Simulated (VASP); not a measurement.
## Titanium: electronic free energy of the static lattice less the lowest against volume, fitted and tested on a withheld row

System: Titanium, 1 Ti in the cell, space group Im-3m. From the study “Titanium under strain”.

Method: PBEsol; plane waves and PAW (Ti_sv) (VASP 6.6.1). Settings shared by all rows: PAW datasets (Ti_sv), PAW release PBE 64, 16×16×16 k-mesh, ENCUT 400 eV, ISMEAR -1, SIGMA 0.05 eV.

Each row is one run; the cell is scaled evenly and the fractional positions agree within 0.0002.

Results; the value marked ? is withheld:

```csv
volume (Å³/atom),electronic free energy of the static lattice less the lowest (meV/atom)
16.262,0.0
16.969,?
17.676,23.6
18.383,60.7
19.09,110.9
```

**Question.** What electronic free energy of the static lattice less the lowest should the row at volume = 16.969 Å³/atom hold? Fit a suitable law to the other rows.

**Law.** Energy against volume follows the Birch–Murnaghan form, which is a polynomial in the Eulerian strain: second order (which fixes B′ at 4), a parabola in t = (V/17.676)^(−2/3) − 1. In symbols, E = c0 + c1 t + c2 t², with electronic free energy of the static lattice less the lowest in meV/atom.

**Fit.** Least squares on 4 rows gives c0 = 23.523, c1 = -1123.34 and c2 = 12456.3.

```csv
volume (Å³/atom),t,computed,fit,computed − fit
16.262,0.057158,0.0,0.01,-0.01
17.676,0,23.6,23.52,0.08
18.383,-0.025807,60.7,60.81,-0.11
19.09,-0.050011,110.9,110.86,0.04
```

The slope vanishes at t = 0.04509, so the minimum lies at V = 17.676 × (1 + t)^(−3/2) = 16.54 Å³/atom. There B = V d²E/dV² = (4/9)(1 + t)² (d²E/dt²) / V = 117 GPa.

**Prediction.** At volume = 16.969 Å³/atom, t = 0.027587, so the law predicts 2.01 meV/atom. The computed value is 2.2 meV/atom, 0.19 above the prediction. The row lies between fitted rows, so this is an interpolation.

Wall times in the study that this comes from, which may hold more runs than are used here (VASP, SCF and bands, PBEsol, Ti, 1 atom, k-mesh 16×16×16, cutoff 400 eV): 5 runs, 14 to 19 s each, on 2 MPI ranks of AMD EPYC 7R43 (Zen 3), shared host.

[Lines on the potential files, build, host, timing and source positions are cut from VASP's logs without a mark.]

[Logs are printed without paths, hosts, clocks, repeated set-up lines and the standing remarks that a program may print on its own settings, such as how far it seeks lower states.]

[Hosts, paths, dates, database ids (printed as entryN), source tags and the programs' standing remarks are cut or masked in the printed files.]

[A measured line is paired with the nearest computed mode of its activity, which favours agreement.]

[In band tables of VASP the shares of atoms and orbitals are scaled to a sum of 1 inside the atoms' spheres.]
